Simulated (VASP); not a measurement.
Level of theory: LDA (Ceperley-Alder, Perdew-Zunger), VASP's LDA PAW potentials (set 64) (plane waves; VASP). For the first row: Numerical set-up: 520 eV cut-off, 10×10×10 Γ-centred mesh, first-order Methfessel-Paxton smearing of 0.10 eV, potentials In_d Sb.

```json
[
 {"system": "InSb (zinc blende)", "energy (eV/atom)": "-4.1078"},
 {"system": "In (bct)", "energy (eV/atom)": "-3.2201"},
 {"system": "Sb (a7)", "energy (eV/atom)": "-4.8155"}
]
```

The references are the elements' solids at the same level; no temperature or zero-point terms are added.  Spin-orbit coupling is left out.

Task: What is the formation energy per atom of InSb?

Result: The references average (1×(-3.2201) + 1×(-4.8155))/2 = -4.0178 eV, so the formation energy is -4.1078 − (-4.0178) = -0.090 eV/atom. Measured: -0.160 eV/atom at 298 K (as given by Yubo Zhang et al., npj Computational Materials (2018), doi:10.1038/s41524-018-0065-z).
